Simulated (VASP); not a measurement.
# TlIO3 (R3m) in VASP: single point with PBEsol

Aim: the single point of TlIO3 with PBEsol.

Program: VASP 6.6.1. These are calculated values, not measurements. Logs are shortened: lines on timing, memory, paths and dates and some standing lists are left out, and cuts for length are marked.

## 1. The cell of the first run

It takes space group R3m (No. 160, trigonal). The conventional cell has a = 6.218 Å, b = 6.218 Å, c = 7.932 Å, α = 90.00°, β = 90.00°, γ = 120.00°. I (site symmetry 3m) has 3 O at 1.84 Å within 2.4 Å. O (site symmetry m) has 1 I at 1.84 Å within 2.4 Å. Within 4.1 Å of Tl (site symmetry 3m) lie 12 O at 2.89 to 3.56 Å and 8 I at 3.80 to 4.03 Å.

## 2. Single point, PBEsol

Contents of INCAR:

```
SYSTEM = TlIO3
ALGO = Normal
EDIFF = 1E-6
ENCUT = 600
GGA = PS
GGA_COMPAT = .FALSE.
ISIF = 2
ISMEAR = 0
LASPH = .TRUE.
LCHARG = .FALSE.
LREAL = .FALSE.
LWAVE = .FALSE.
NBANDS = 27
NELM = 120
PREC = Accurate
SIGMA = 0.01
```

Contents of KPOINTS:

```
k-points
0
G
  6 6 6
  0 0 0
```

Contents of POSCAR:

```
TlIO3
1.0
    3.1090410089      1.7950056634      2.6440912372
   -3.1090410089      1.7950056634      2.6440912372
    0.0000000000     -3.5900113269      2.6440912372
I O Tl
1 3 1
Direct
    0.5004969794      0.5004969794      0.5004969794
    0.9106597291      0.4587228820      0.4587228820
    0.4587228820      0.9106597291      0.4587228820
    0.4587228820      0.4587228820      0.9106597291
    0.0090975375      0.0090975375      0.0090975375
```

Potentials or basis: VASP PAW PBE potentials, release 64 (I, O, Tl_d).

The run is started by

```bash
$ cat potpaw_PBE.64/I/POTCAR potpaw_PBE.64/O/POTCAR potpaw_PBE.64/Tl_d/POTCAR > POTCAR
$ mpirun -np 1 vasp_std > vasp.out
```

OUTCAR:

```text
SYSTEM = TlIO3
   EDIFF = 1E-6
   ENCUT = 600
   GGA = PS
   ISIF = 2
   ISMEAR = 0
   LASPH = .TRUE.
   LREAL = .FALSE.
   NELM = 120
   PREC = Accurate

 ion  position               nearest neighbor table
   1  0.500  0.500  0.500-   2 1.84   3 1.84   4 1.84   3 2.65   2 2.65   4 2.65   5 3.80   5 3.80
                             5 3.80   5 3.85   5 3.85   5 3.85
   2  0.911  0.459  0.459-   1 1.84   1 2.65   5 2.89
   3  0.459  0.911  0.459-   1 1.84   1 2.65   5 2.89
   4  0.459  0.459  0.911-   1 1.84   1 2.65   5 2.89
   5  0.009  0.009  0.009-   4 2.89   3 2.89   2 2.89   1 3.80   1 3.80   1 3.80   1 3.85   1 3.85
                             1 3.85

  LATTYP: Found a trigonal (rhomboedric) cell.
 ALAT       =     4.4586320545
 COS(alpha) =     0.0275223504

  Lattice vectors:

 A1 = (   3.1090410089,   1.7950056634,   2.6440912372)
 A2 = (  -3.1090410089,   1.7950056634,   2.6440912372)
 A3 = (   0.0000000000,  -3.5900113269,   2.6440912372)

Analysis of symmetry for initial positions (statically):
=====================================================================
 Subroutine PRICEL returns:
 Original cell was already a primitive cell.

 Routine SETGRP: Setting up the symmetry group for a
 trigonal (rhombohedral) supercell.

 Subroutine GETGRP returns: Found  6 space group operations
 (whereof  6 operations were pure point group operations)
 out of a pool of 12 trial point group operations.

The static configuration has the point symmetry C_3v.

Analysis of symmetry for dynamics (positions and initial velocities):
=====================================================================
 Subroutine PRICEL returns:
 Original cell was already a primitive cell.

 Routine SETGRP: Setting up the symmetry group for a
 trigonal (rhombohedral) supercell.

 Subroutine GETGRP returns: Found  6 space group operations
 (whereof  6 operations were pure point group operations)
 out of a pool of 12 trial point group operations.

The dynamic configuration has the point symmetry C_3v.

 Subroutine INISYM returns: Found  6 space group operations
 (whereof  6 operations are pure point group operations),
 and found     1 'primitive' translations

----------------------------------------------------------------------------------------

                                     Primitive cell

  volume of cell :      88.5360

  direct lattice vectors                    reciprocal lattice vectors
     3.109041009  1.795005663  2.644091237     0.160821295  0.092850218  0.126067258
    -3.109041009  1.795005663  2.644091237    -0.160821295  0.092850218  0.126067258
     0.000000000 -3.590011327  2.644091237     0.000000000 -0.185700435  0.126067258

  length of vectors
     4.458632054  4.458632054  4.458632055     0.224449561  0.224449561  0.224449561

  position of ions in fractional coordinates (direct lattice)
     0.500496979  0.500496979  0.500496979
     0.910659729  0.458722882  0.458722882
     0.458722882  0.910659729  0.458722882
     0.458722882  0.458722882  0.910659729
     0.009097537  0.009097537  0.009097537

  ion indices of the primitive-cell ions
   primitive index   ion index
                 1           1
                 2           2
                 3           3
                 4           4
                 5           5

----------------------------------------------------------------------------------------

 KPOINTS: k-points

Automatic generation of k-mesh.
 Grid dimensions read from file:
 generate k-points for:    6    6    6

 Generating k-lattice:

  Cartesian coordinates                     Fractional coordinates (reciprocal lattice)
     0.026803549  0.015475036  0.021011210     0.166666667 -0.000000000 -0.000000000
    -0.026803549  0.015475036  0.021011210    -0.000000000  0.166666667 -0.000000000
     0.000000000 -0.030950073  0.021011210     0.000000000  0.000000000  0.166666667

  Length of vectors
     0.037408260  0.037408260  0.037408260

  Shift w.r.t. Gamma in fractional coordinates (k-lattice)
     0.000000000  0.000000000  0.000000000

 Subroutine IBZKPT returns following result:
 ===========================================

 Found     32 irreducible k-points:

 Following reciprocal coordinates:
            Coordinates               Weight
  0.000000  0.000000  0.000000      1.000000
  0.166667  0.000000  0.000000      6.000000
  0.333333  0.000000  0.000000      6.000000
  0.500000 -0.000000 -0.000000      3.000000
  0.166667  0.166667 -0.000000      6.000000
  0.333333  0.166667 -0.000000     12.000000
[... 16 lines left out ...]
  0.500000  0.500000  0.166667      6.000000
 -0.333333  0.500000  0.166667     12.000000
 [... further k-points ...]
   k-points           NKPTS =     32   k-points in BZ     NKDIM =     32   number of bands    NBANDS=     27
   number of dos      NEDOS =    301   number of ions     NIONS =      5
   total plane-waves  NPLWV =  46656
   dimension x,y,z NGX =    36 NGY =   36 NGZ =   36
   dimension x,y,z NGXF=    72 NGYF=   72 NGZF=   72
   ions per type =               1   3   1
   NGX,Y,Z   is equivalent  to a cutoff of  13.42, 13.42, 13.42 a.u.
   NGXF,Y,Z  is equivalent  to a cutoff of  26.85, 26.85, 26.85 a.u.
 SYSTEM =  TlIO3
   PREC   = accura    normal or accurate (medium, high low for compatibility)
   ISTART =      0    job   : 0-new  1-cont  2-samecut
   ICHARG =      2    charge: 1-file 2-atom 10-const
   ISPIN  =      1    spin polarized calculation?
   LNONCOLLINEAR =      F non collinear calculations
   LSORBIT =      F    spin-orbit coupling
   LASPH  =      T    aspherical Exc in radial PAW
   ENCUT  =  600.0 eV  44.10 Ry    6.64 a.u.   8.90  8.90  8.90*2*pi/ulx,y,z
   NELM   =    120;   NELMIN=  2; NELMDL= -5     # of ELM steps
   EDIFF  = 0.1E-05   stopping-criterion for ELM
   LREAL  =      F    real-space projection
   EDIFFG = 0.1E-04   stopping-criterion for IOM
   NSW    =      0    number of steps for IOM
   IBRION =     -1    ionic relax: 0-MD 1-quasi-New 2-CG
   NFREE  =      0    steps in history (QN), initial steepest desc. (CG)
   ISIF   =      2    stress and relaxation
   ISYM   =      2    0-nonsym 1-usesym 2-fastsym
   POTIM  = 0.5000    time-step for ionic-motion
   TEBEG  =    0.0;   TEEND  =   0.0 temperature during run
   PSTRESS=    0.0 pullay stress
   NELECT =      38.0000    total number of electrons
   NUPDOWN=      -1.0000    fix difference up-down
   EMIN   =  10.00;   EMAX   =-10.00  energy-range for DOS
   EFERMI =   0.00;   METHOD = LEGACY
   ISMEAR =     0;   SIGMA  =   0.01  broadening in eV -4-tet -1-fermi 0-gaus
   EFERMI_NEDOS =   21; number of points for ismear=-14 and -15
   IALGO  =     38    algorithm
   IMIX   =      4    mixing-type and parameters
     AMIX     =   0.40;   BMIX     =  1.00
     AMIX_MAG =   1.60;   BMIX_MAG =  1.00
  volume/ion in A,a.u.               =      17.71       119.49
  Fermi-wavevector in a.u.,A,eV,Ry     =   1.234893  2.333610 20.748355  1.524961
  Thomas-Fermi vector in A             =   2.369565
   LORBIT       =      0    0 simple, 1 ext, 2 COOP (PROOUT), +10 PAW based schemes
   GGA     = PS    functional components
   LHFCALC =     F    Hartree Fock is set to
   AEXX    =    0.0000 exact exchange contribution
   IVDW    =     0    specifies the selected vdW correction
   LEPSILON=     F    determine dielectric tensor
   LRPA    =     F    only Hartree local field effects (RPA)
 non-spin polarized calculation
 Gauss-broadening in eV      SIGMA  =   0.01
  energy-cutoff  :      600.00
  volume of cell :       88.54
 maximum number of plane-waves:      2977
   NGX = 17   NGY = 17   NGZ = 17

 number of electron      37.9999991 magnetization

 Free energy of the ion-electron system (eV)
  ---------------------------------------------------
  ext. energy  EPLUGINS =         0.00000000
  ---------------------------------------------------
  free energy    TOTEN  =       -22.86729123 eV

  energy without entropy =      -22.86729123  energy(sigma->0) =      -22.86729123

 E-fermi :   3.4650     XC(G=0):  -9.9513

 val. band max:        3.4109938078   @ k =   0.5000   0.5000   0.5000
 cond. band min:       5.7235435693   @ k =   0.5000   0.5000   0.5000
 fundamental gap:      2.3125497615
 Fermi energy:         3.4650452644

 k-point     1 :       0.0000    0.0000    0.0000
  band No.  band energies     occupation
      1     -16.7937      2.00000
      2     -13.7245      2.00000
      3     -13.7245      2.00000
      4      -6.0515      2.00000
      5      -5.6131      2.00000
      6      -5.6131      2.00000
[... 19 lines left out ...]
     26      13.2253      0.00000
     27      13.2253      0.00000

 k-point     2 :       0.1667    0.0000    0.0000
  band No.  band energies     occupation
      1     -16.7447      2.00000
      2     -13.8001      2.00000
      3     -13.7226      2.00000
      4      -6.3562      2.00000
      5      -5.6191      2.00000
      6      -5.5921      2.00000
[... 19 lines left out ...]
     26      13.2308      0.00000
     27      13.4158      0.00000

 k-point     3 :       0.3333    0.0000    0.0000
  band No.  band energies     occupation
      1     -16.6383      2.00000
      2     -13.9612      2.00000
      3     -13.7190      2.00000
      4      -6.7818      2.00000
      5      -5.6232      2.00000
      6      -5.6101      2.00000
[... 19 lines left out ...]
     26      13.4458      0.00000
     27      13.6648      0.00000

 k-point     4 :       0.5000   -0.0000   -0.0000
  band No.  band energies     occupation
      1     -16.5801      2.00000
      2     -14.0474      2.00000
      3     -13.7172      2.00000
      4      -6.9459      2.00000
      5      -5.6231      2.00000
      6      -5.6195      2.00000
[... 19 lines left out ...]
     26      13.5380      0.00000
     27      14.0055      0.00000

 k-point     5 :       0.1667    0.1667   -0.0000
  band No.  band energies     occupation
      1     -16.6985      2.00000
      2     -13.8203      2.00000
      3     -13.7648      2.00000
      4      -6.6729      2.00000
      5      -5.6099      2.00000
      6      -5.5894      2.00000
[... 19 lines left out ...]
     26      13.5582      0.00000
     27      13.9175      0.00000

 k-point     6 :       0.3333    0.1667   -0.0000
  band No.  band energies     occupation
      1     -16.5937      2.00000
      2     -13.9596      2.00000
      3     -13.7730      2.00000
      4      -7.0887      2.00000
      5      -5.6154      2.00000
      6      -5.6032      2.00000
[... 444 lines left out ...]
      1     -16.4406      2.00000
      2     -14.0237      2.00000
      3     -13.8955      2.00000
      4      -7.7681      2.00000
      5      -5.6064      2.00000
      6      -5.5829      2.00000
[... 19 lines left out ...]
     26      14.4131      0.00000
     27      14.9626      0.00000

 k-point    22 :      -0.1667    0.3333    0.1667
  band No.  band energies     occupation
      1     -16.5425      2.00000
      2     -13.9705      2.00000
      3     -13.8292      2.00000
      4      -7.3302      2.00000
      5      -5.6172      2.00000
      6      -5.5950      2.00000
[... 19 lines left out ...]
     26      14.0083      0.00000
     27      14.5299      0.00000

 k-point    23 :       0.5000    0.5000    0.1667
  band No.  band energies     occupation
      1     -16.3343      2.00000
      2     -14.0850      2.00000
      3     -13.9516      2.00000
      4      -8.1393      2.00000
      5      -5.5885      2.00000
      6      -5.5882      2.00000
[... 19 lines left out ...]
     26      14.7100      0.00000
     27      15.1846      0.00000

 k-point    24 :      -0.3333    0.5000    0.1667
  band No.  band energies     occupation
      1     -16.3862      2.00000
      2     -14.0609      2.00000
      3     -13.9220      2.00000
      4      -7.9441      2.00000
      5      -5.6106      2.00000
      6      -5.5825      2.00000
[... 19 lines left out ...]
     26      14.4692      0.00000
     27      15.2438      0.00000

 [... further k-points ...]

------------------------ aborting loop because EDIFF is reached ----------------------------------------

  FORCE on cell =-STRESS in cart. coord.  units (eV):
  Direction    XX          YY          ZZ          XY          YZ          ZX
  --------------------------------------------------------------------------------------
  -------------------------------------------------------------------------------------
  Total       -0.1462683     -0.1462683     -0.1186366      0.0000000      0.0000000      0.0000000
  in kB       -2.6469198     -2.6469198     -2.1468878      0.0000000      0.0000000      0.0000000
  external PRESSURE =      -2.4802424 kB  Pullay stress =       0.0000000 kB

 VOLUME and BASIS-vectors are now :
 -----------------------------------------------------------------------------
  energy-cutoff  :      600.00
  volume of cell :       88.54
      direct lattice vectors                 reciprocal lattice vectors
     3.109041009  1.795005663  2.644091237     0.160821295  0.092850218  0.126067258
    -3.109041009  1.795005663  2.644091237    -0.160821295  0.092850218  0.126067258
     0.000000000 -3.590011327  2.644091237     0.000000000 -0.185700435  0.126067258

 POSITION                                       TOTAL-FORCE (eV/Angst)
 -----------------------------------------------------------------------------------
      0.00000     -0.00000      3.97008         0.000000      0.000000     -0.078054
      1.40509      0.81123      4.83368         0.004846      0.002798      0.027199
     -1.40509      0.81123      4.83368        -0.004846      0.002798      0.027199
      0.00000     -1.62246      4.83368         0.000000     -0.005595      0.027199
      0.00000     -0.00000      0.07216         0.000000      0.000000     -0.003542
 -----------------------------------------------------------------------------------
    total drift:                                0.000000     -0.000000      0.000148

  FREE ENERGIE OF THE ION-ELECTRON SYSTEM (eV)
  ---------------------------------------------------
  free  energy   TOTEN  =       -22.8672912272 eV

  energy  without entropy=      -22.8672912272  energy(sigma->0) =      -22.86729123
```

It took 76 s on 1 thread of Intel Xeon 8481C, shared host; peak memory 0.26 GiB.

What came out:

| Item | Value |
| --- | --- |
| Free energy | -22.8673 eV |
| Pressure | -0.2 GPa |
| Largest force | 0.078 eV/Å |
| Band gap on the k mesh | 2.31 eV |

Forces on the atoms (eV/Å):
```
I    0.000  0.000 -0.078
O    0.005  0.003  0.027
O   -0.005  0.003  0.027
O    0.000 -0.006  0.027
Tl   0.000  0.000 -0.004
```

Levels at points of the mesh, in eV from the valence-band top:
```csv
k point,band 16,band 17,band 18,band 19,band 20,band 21,band 22,band 23
"(0.00, 0.00, 0.00)",-1.62,-1.60,-1.60,-1.26,6.38,6.62,6.62,6.94
"(0.50, 0.00, 0.00)",-1.45,-1.27,-1.27,-0.24,3.84,4.03,6.20,6.48
"(0.50, 0.50, 0.00)",-1.65,-0.84,-0.83,-0.28,3.09,3.66,5.48,5.54
"(0.50, 0.50, 0.50)",-1.04,-1.04,-0.73,0.00,2.31,2.31,3.31,6.23
```

Caveat: the PAW data sets were made with another functional, which shifts forces and pressure a little; spin-orbit coupling is left out, which moves the levels of the heavy elements.
